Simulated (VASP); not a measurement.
# LiVP2HO8 (P1) in VASP: notebook, part 2 of 2

VASP 6.6.1. Earlier steps stand in the parts before.

## 4. Single point, PBEsol, collinear spin, ferromagnetic start

This run uses another cell than the first one, of 10.67 Å³/atom.

INCAR reads:

```
PREC     = Accurate       # precision mode
ENCUT    = 520            # plane-wave cutoff, eV
EDIFF    = 1E-6           # SCF threshold, eV
ISMEAR   = -1             # smearing method
SIGMA    = 0.05           # smearing width, eV
LREAL    = Auto         
LASPH    = True           # aspherical terms in the spheres
NELM     = 150            # most SCF steps
ALGO     = Normal         # electronic algorithm
ISIF     = 2              # what is computed and relaxed
LWAVE    = False          # write WAVECAR
LCHARG   = False          # write CHGCAR
ISPIN    = 2              # spin polarisation
MAGMOM   = 0 0 1.5 1.5 0 0 0 0 0 0 0 0 0 0 0 0 0 0 0 0 0 0 0 0 0 0 # initial moments
LORBIT   = 11             # projections on sites
LMAXMIX  = 4              # l up to which the mixer works
GGA      = PS             # functional
NBANDS   = 98             # bands
```

KPOINTS reads:

```
regular mesh
0
Gamma
  2 1 1
```

POSCAR reads:

```
LiVP2HO8
1.0
    4.8473230000      0.0000000000      0.0000000000
    0.0000000000      7.9672530000      0.0000000000
   -1.9303750000      0.0000000000      7.1840170000
Li V H P O
2 2 2 4 16
Direct
    0.8524517466      0.3706170747      0.3900324846
    0.1150120601      0.8518745420      0.5670921993
    0.2678865754      0.4963818772      0.7710588658
    0.7462740291      1.0040474427      0.2407984280
    0.2812515849      0.5271704062      0.2566948269
    0.7494106649     -0.0086855532      0.7398228596
    0.8795899102      0.3460414775      0.0166063081
    0.1127539042      0.8495399857      0.9797861002
    0.3752724097      0.1493990463      0.5110232896
    0.6262156898      0.6552697649      0.4939297889
    0.8923483678      0.5511058830      0.6026294203
    0.7890608677      0.1770120768      0.0746657476
    0.9159001649      0.8380805781      0.1132235628
    0.0162175026      0.4454107332      0.1870680429
    0.1096648269      0.0420471146      0.3994979411
    0.2666752992      0.3157047981      0.5744279280
    0.9957894728      0.9524612812      0.8057052204
    0.0508467120      0.3403431522      0.8729238809
    0.3995533193      0.6799332217      0.6042162762
    0.5058755509      0.0400765483      0.6760563067
    0.2217410558      0.6777994875      0.9371497868
    0.3870678389      0.9458718080      0.0994847312
    0.5013811907      0.5454954173      0.3195009143
    0.6010271690      0.1604191558      0.3934845923
    0.7196140752      0.8257551254      0.4305390703
    0.6124103044      0.4539205671      0.8934277299
```

Launch:

```
> cat potpaw_PBE.64/Li_sv/POTCAR potpaw_PBE.64/V_sv/POTCAR potpaw_PBE.64/H/POTCAR potpaw_PBE.64/P/POTCAR potpaw_PBE.64/O/POTCAR > POTCAR
> mpirun -np 1 vasp_std > vasp.out
```

It took 8.7 min on 1 thread of Intel Xeon 6975P-C (Granite Rapids), shared host; peak memory 0.48 GiB.

The run converged. Its results:

| Property | Result |
| --- | --- |
| Free energy | -191.3577 eV |
| Largest force | 2.311 eV/Å |
| Net moment | 1.14 μB per cell |
| Site moments | Li +0.00, -0.00; V +0.10, +1.02; H +0.00, -0.00; P +0.00, +0.01 (each value once); O +0.00, -0.00, -0.01, -0.04 (each value once) μB |
| Valence electrons inside the program's atomic spheres | Li 2.06, 2.08; V 11.46; H 0.60, 0.53; P 2.44, 2.41, 2.40 (each value once); O 5.14, 5.17, 5.12, 5.18, 5.16, 5.13, 5.19, 5.20, 5.11, 5.22 (each value once) |

Forces on the atoms (eV/Å):
```
Li  -0.054  0.091  0.181
Li   0.194  0.311  0.527
V   -1.513  0.679 -0.987
V   -1.175 -1.356 -0.890
H    0.171 -0.346  0.094
H   -0.325  0.401 -0.066
P   -0.442  1.135 -0.319
P    0.846  0.815  1.991
P    0.187 -0.793  0.109
P    0.326  0.008 -0.233
O   -0.750  0.876 -0.727
O   -0.228 -0.049 -0.584
O    0.164 -0.207 -0.571
O   -0.180  0.360  0.826
O    0.706  1.011  0.199
O    0.216  0.225 -0.663
O   -0.394 -0.237 -1.080
O    1.793 -0.471 -0.332
O    0.153 -0.645  0.539
O    0.383 -0.624  1.336
O    0.048 -0.964 -0.729
O    0.205  0.024 -0.042
O    0.160 -0.166 -0.170
O   -0.918  1.437 -0.079
O    0.116 -0.492  0.414
O    0.310 -1.024  1.257
```

Levels at points of the mesh, in eV from the Fermi level:
Spin up:
```csv
k point,band 72,band 73,band 74,band 75,band 76,band 77,band 78,band 79,band 80,band 81
"(0.00, 0.00, 0.00)",-2.02,-2.00,-1.88,-0.19,-0.04,0.17,0.25,0.40,0.51,1.70
"(0.50, 0.00, 0.00)",-2.27,-2.16,-2.10,-0.06,-0.02,0.11,0.31,0.49,0.71,1.94
```
Spin down:
| k point | band 70 | band 71 | band 72 | band 73 | band 74 | band 75 | band 76 | band 77 | band 78 | band 79 |
| --- | --- | --- | --- | --- | --- | --- | --- | --- | --- | --- |
| (0.00, 0.00, 0.00) | -2.49 | -2.21 | -2.02 | -2.01 | -1.89 | -0.04 | 0.44 | 0.57 | 0.94 | 1.10 |
| (0.50, 0.00, 0.00) | -2.45 | -2.32 | -2.27 | -2.16 | -2.10 | 0.08 | 0.36 | 0.74 | 0.95 | 1.19 |

Caveat: the k points lie up to 0.87 Å⁻¹ apart, too coarse for converged energies, forces and pressures; the cutoff is under 1.25 times the usual one of these potentials, so pressure, stress and relaxed cells hold a basis-set (Pulay) error; the PAW data sets were made with another functional, which shifts forces and pressure a little; semilocal functionals often make such compounds metallic where correlation or magnetic order opens a gap, which also shifts bond lengths. With open d or f shells a metallic result of PBEsol can be an artefact of self-interaction; +U or a hybrid may open a gap.

## 5. Overview

```csv
cell,gap on the mesh (eV),moment (μB),largest force (eV/Å)
"a = 4.806, b = 7.899, c = 7.375 Å, angles 90.0, 105.0, 90.0°, 26 atoms, atomic positions A",none,1.03,2.51
"a = 4.806, b = 7.899, c = 7.375 Å, angles 90.0, 105.0, 90.0°, 26 atoms, atomic positions B",0.15,2.00,2.18
"a = 4.847, b = 7.967, c = 7.439 Å, angles 90.0, 105.0, 90.0°, 26 atoms, atomic positions C",none,1.14,2.31
```

Alike in all rows: task single point; level PBEsol; potentials or basis VASP PAW PBE potentials, release 64 (Li_sv, V_sv, H, P, O); spin collinear, ferromagnetic start; k mesh 2 × 1 × 1; cutoff (eV) 520; smearing fermi-dirac 0.05 eV.

Caveats: all runs use coarse meshes; the cutoff is under 1.25 times the usual one of these potentials, so pressure, stress and relaxed cells hold a basis-set (Pulay) error; the PAW data sets were made with another functional, which shifts forces and pressure a little; semilocal functionals often make such compounds metallic where correlation or magnetic order opens a gap, which also shifts bond lengths (at least some runs); semilocal functionals underestimate gaps, and a narrow one can read as zero (at least some runs).

Absolute energies hang on the potentials; compare differences alone.
